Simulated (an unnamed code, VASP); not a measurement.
# KCl (Sylvite): VASP beside the unnamed code, part 2 of 2

Aim: how closely do two programs agree when they are given the same cell, functional and k mesh? The cell is taken from a series of runs on this material, whose earlier steps may have relaxed, scaled, displaced or heated it; both programs get it as it stands.

VASP 6.6.1 and the unnamed code.

So far: The structure; the unnamed code: single point, HF with an exact-exchange share of 1.

**3. VASP: single point, HF with an exact-exchange share of 1**

Level of this step: HF; plane waves and PAW (K_sv, Cl) (VASP).

The same cell, functional and mesh now go to VASP, with its own data sets.

Lines of VASP's logs that name or quote its potential files are left out.

The run reads the wave functions of an earlier VASP run, which isn't shown here.

Contents of INCAR:

```
SYSTEM = KCl
PREC = Accurate
ENCUT = 400
EDIFF = 1E-06
NELM = 100
ISMEAR = 0
SIGMA = 0.01
LREAL = .FALSE.
ALGO = Normal
LHFCALC = .TRUE.
AEXX = 1
GGA = PE
ALDAC = 0
AGGAC = 0
LASPH = .TRUE.
NBANDS = 14
PRECFOCK = Fast
LORBIT = 11
LWAVE = .FALSE.
LCHARG = .FALSE.
KPAR = 8
ISIF = 2
```

Contents of POSCAR:

```
KCl
1.0
    0.0000000000      3.1464700000      3.1464700000
    3.1464700000      0.0000000000      3.1464700000
    3.1464700000      3.1464700000      0.0000000000
K Cl
1 1
Direct
    0.0000000000      0.0000000000      0.0000000000
    0.5000000000      0.5000000000      0.5000000000
```

Contents of KPOINTS:

```
Automatic mesh
0
Gamma
4 4 4
0 0 0
```

Potentials, in the order of the species: K_sv and Cl (PBE family, release 64).

Run with:

```console
$ mpirun -np 8 vasp_std
```

Numbers of over 12 decimals in the logs are rounded to 6 here.

Output:

```text
[banner, memory and clock lines left out]
running    8 mpi-ranks, on    1 nodes
 distrk:  each k-point on    1 cores,    8 groups
 distr:  one band on    1 cores,    1 groups

 POSCAR found type information on POSCAR K Cl
 POSCAR found :  2 types and       2 ions
|                                                                             |
|           W    W    AA    RRRRR   N    N  II  N    N   GGGG   !!!           |
|           W    W   A  A   R    R  NN   N  II  NN   N  G    G  !!!           |
|           W    W  A    A  R    R  N N  N  II  N N  N  G       !!!           |
|           W WW W  AAAAAA  RRRRR   N  N N  II  N  N N  G  GGG   !            |
|           WW  WW  A    A  R   R   N   NN  II  N   NN  G    G                |
|           W    W  A    A  R    R  N    N  II  N    N   GGGG   !!!           |
|                                                                             |
|     For optimal performance we recommend to set                             |
|       NCORE = 2 up to number-of-cores-per-socket                            |
|     NCORE specifies how many cores store one orbital (NPAR=cpu/NCORE).      |
|     This setting can greatly improve the performance of VASP for DFT.       |
|     The default, NCORE=1 might be grossly inefficient on modern             |
|     multi-core architectures or massively parallel machines. Do your        |
|     Unfortunately you need to use the default for GW and RPA                |
|     calculations (for HF NCORE is supported but not extensively tested      |
|     yet).                                                                   |
|                                                                             |

 LDA part: xc-table for (Slater+PW92), standard interpolation
 found WAVECAR, reading the header
 POSCAR, INCAR and KPOINTS ok, starting setup
 FFT: planning ... GRIDC
 FFT: planning ... GRID_SOFT
 FFT: planning ... GRID
 reading WAVECAR
 the WAVECAR file was read successfully
 initial charge from wavefunction
 entering main loop
       N       E                     dE             d eps       ncg     rms          rms(c)
DAV:   1    -0.121575296517E+02   -0.12158E+02   -0.13794E+00   224   0.142E+01    0.313E+00
DAV:   2    -0.122198632542E+02   -0.62334E-01   -0.14767E-01   284   0.305E+00    0.229E+00
DAV:   3    -0.122169929210E+02    0.28703E-02   -0.11854E-02   244   0.915E-01    0.139E+00
DAV:   4    -0.122140627993E+02    0.29301E-02   -0.46893E-03   340   0.661E-01    0.776E-01
DAV:   5    -0.122133450121E+02    0.71779E-03   -0.23111E-03   360   0.423E-01    0.426E-01
DAV:   6    -0.122131780444E+02    0.16697E-03   -0.71093E-04   344   0.215E-01    0.238E-01
DAV:   7    -0.122130999562E+02    0.78088E-04   -0.15875E-04   326   0.873E-02    0.135E-01
DAV:   8    -0.122130620079E+02    0.37948E-04   -0.41049E-05   260   0.527E-02    0.780E-02
DAV:   9    -0.122130485618E+02    0.13446E-04   -0.18708E-05   230   0.411E-02    0.460E-02
DAV:  10    -0.122130447503E+02    0.38115E-05   -0.98076E-06   374   0.271E-02    0.281E-02
DAV:  11    -0.122130438094E+02    0.94090E-06   -0.35607E-06   266   0.157E-02
   1 F= -.12213044E+02 E0= -.12213044E+02  d E =-.100813E-44
```

Parts of OUTCAR (step 3):

```text
ion  position               nearest neighbor table
   1  0.000  0.000  0.000-   2 3.15   2 3.15   2 3.15   2 3.15   2 3.15   2 3.15
   2  0.500  0.500  0.500-   1 3.15   1 3.15   1 3.15   1 3.15   1 3.15   1 3.15

  LATTYP: Found a face centered cubic cell.
 ALAT       =     6.2929400000

 Subroutine GETGRP returns: Found 48 space group operations
 (whereof 48 operations were pure point group operations)

The static configuration has the point symmetry O_h .

 Found      8 irreducible k-points:

   k-points           NKPTS =      8   k-points in BZ     NKDIM =     64   number of bands    NBANDS=     14

   dimension x,y,z NGX =    30 NGY =   30 NGZ =   30
   dimension x,y,z NGXF=    60 NGYF=   60 NGZF=   60

   ENCUT  =  400.0 eV  29.40 Ry    5.42 a.u.   7.26  7.26  7.26*2*pi/ulx,y,z

   NELECT =      16.0000    total number of electrons

 k-points in reciprocal lattice and weights: Automatic mesh
   0.00000000  0.00000000  0.00000000       0.016
   0.25000000  0.00000000  0.00000000       0.125
   0.50000000  0.00000000  0.00000000       0.062
   0.25000000  0.25000000  0.00000000       0.094
   0.50000000  0.25000000  0.00000000       0.375
  -0.25000000  0.25000000  0.00000000       0.188
   0.50000000  0.50000000  0.00000000       0.047
  -0.25000000  0.50000000  0.25000000       0.094

  exchange ACFDT corr.  =         0.00000000  see jH, gK, PRB 81, 115126

 average (electrostatic) potential at core
       1 -14.3965       2 -75.8190

 E-fermi :  -6.2279

 k-point     1 :       0.0000    0.0000    0.0000
  band No.  band energies     occupation
    ...
      4     -19.6216      2.00000
      5     -19.6216      2.00000
      6      -6.3256      2.00000
      7      -6.3256      2.00000
      8      -6.3255      2.00000
      9       7.1472      0.00000
     10      11.1622      0.00000
     11      11.1622      0.00000
     12      11.1622      0.00000
     13      12.6951      0.00000
    ...

 k-point     2 :       0.2500    0.0000    0.0000
  band No.  band energies     occupation
    ...
      4     -19.6220      2.00000
      5     -19.5199      2.00000
      6      -6.9992      2.00000
      7      -6.5198      2.00000
      8      -6.5197      2.00000
      9       8.5099      0.00000
     10      10.6116      0.00000
     11      12.0895      0.00000
     12      12.0895      0.00000
     13      13.6191      0.00000
    ...

 k-point     3 :       0.5000    0.0000    0.0000
  band No.  band energies     occupation
    ...
      4     -19.6223      2.00000
      5     -19.4187      2.00000
      6      -7.5914      2.00000
      7      -6.7062      2.00000
      8      -6.7062      2.00000
      9       9.5365      0.00000
     10      11.2373      0.00000
     11      14.0879      0.00000
     12      14.0879      0.00000
     13      14.3051      0.00000
    ...

  Total        0.8140104      0.8140104      0.8140104      0.0000000      0.0000000      0.0000000
  in kB       20.9333980     20.9333980     20.9333980      0.0000000      0.0000000      0.0000000
  external PRESSURE =      20.9333980 kB  Pullay stress =       0.0000000 kB

  energy-cutoff  :      400.00
  volume of cell :       62.30
      direct lattice vectors                 reciprocal lattice vectors
     0.000000000  3.146470000  3.146470000    -0.158908237  0.158908237  0.158908237
     3.146470000  0.000000000  3.146470000     0.158908237 -0.158908237  0.158908237
     3.146470000  3.146470000  0.000000000     0.158908237  0.158908237 -0.158908237

 POSITION                                       TOTAL-FORCE (eV/Angst)
 -----------------------------------------------------------------------------------
      0.00000      0.00000      0.00000        -0.000000     -0.000000     -0.000000
      3.14647      3.14647      3.14647         0.000000      0.000000      0.000000
 -----------------------------------------------------------------------------------
    total drift:                               -0.000000     -0.000000      0.000000

  FREE ENERGIE OF THE ION-ELECTRON SYSTEM (eV)
  ---------------------------------------------------
  free  energy   TOTEN  =       -12.2130438094 eV

  energy  without entropy=      -12.2130438094  energy(sigma->0) =      -12.21304381

 total charge
# of ion       s       p       d       tot
------------------------------------------
    1        1.959   5.729   0.011   7.698
    2        1.576   3.627   0.000   5.204
--------------------------------------------------
tot          3.535   9.356   0.011  12.902

[... 3 further parts left out ...]
```

The run ends at a pressure of 2.09 GPa.

**4. Side by side**

Known differences besides the potentials themselves: exact exchange at q = 0 is treated differently, which shows on coarse meshes; VASP keeps PBE cores, the unnamed code makes them for the functional; fixed occupations in the unnamed code, narrow Gaussian smearing in VASP; the cutoff is 420 eV in the unnamed code and 400 eV in VASP; VASP takes a coarser grid for exact exchange (PRECFOCK = Fast). Total energies have different zeros and are not compared.

Compared:

| quantity | unnamed code | VASP | difference |
| --- | --- | --- | --- |
| gap on the k mesh (eV) | 13.446 | 13.473 | -0.027 |

A gap on the mesh is an upper bound, since the band edges may lie between its points.

**5. Results**

| Property | Result |
| --- | --- |
| difference in gap on the k mesh (single point, HF with an exact-exchange share of 1) | -0.027 eV |

What this shows: The difference in gap on the k mesh is -0.027 eV (single point, HF with an exact-exchange share of 1), within the 0.08 eV picked in this series as the mark of a large difference. Such differences can come from data sets, numerical settings and the points named under the comparisons, not from the functional's error against experiment.

[Lines on the potential files, build, host, timing and source positions are cut from VASP's logs without a mark.]

[Logs are printed without paths, hosts, clocks, repeated set-up lines and the standing remarks that a program may print on its own settings, such as how far it seeks lower states.]

[Hosts, paths, dates, database ids (printed as entryN), source tags and the programs' standing remarks are cut or masked in the printed files.]

[VASP runs that did not converge can be left out without a line of their own.]
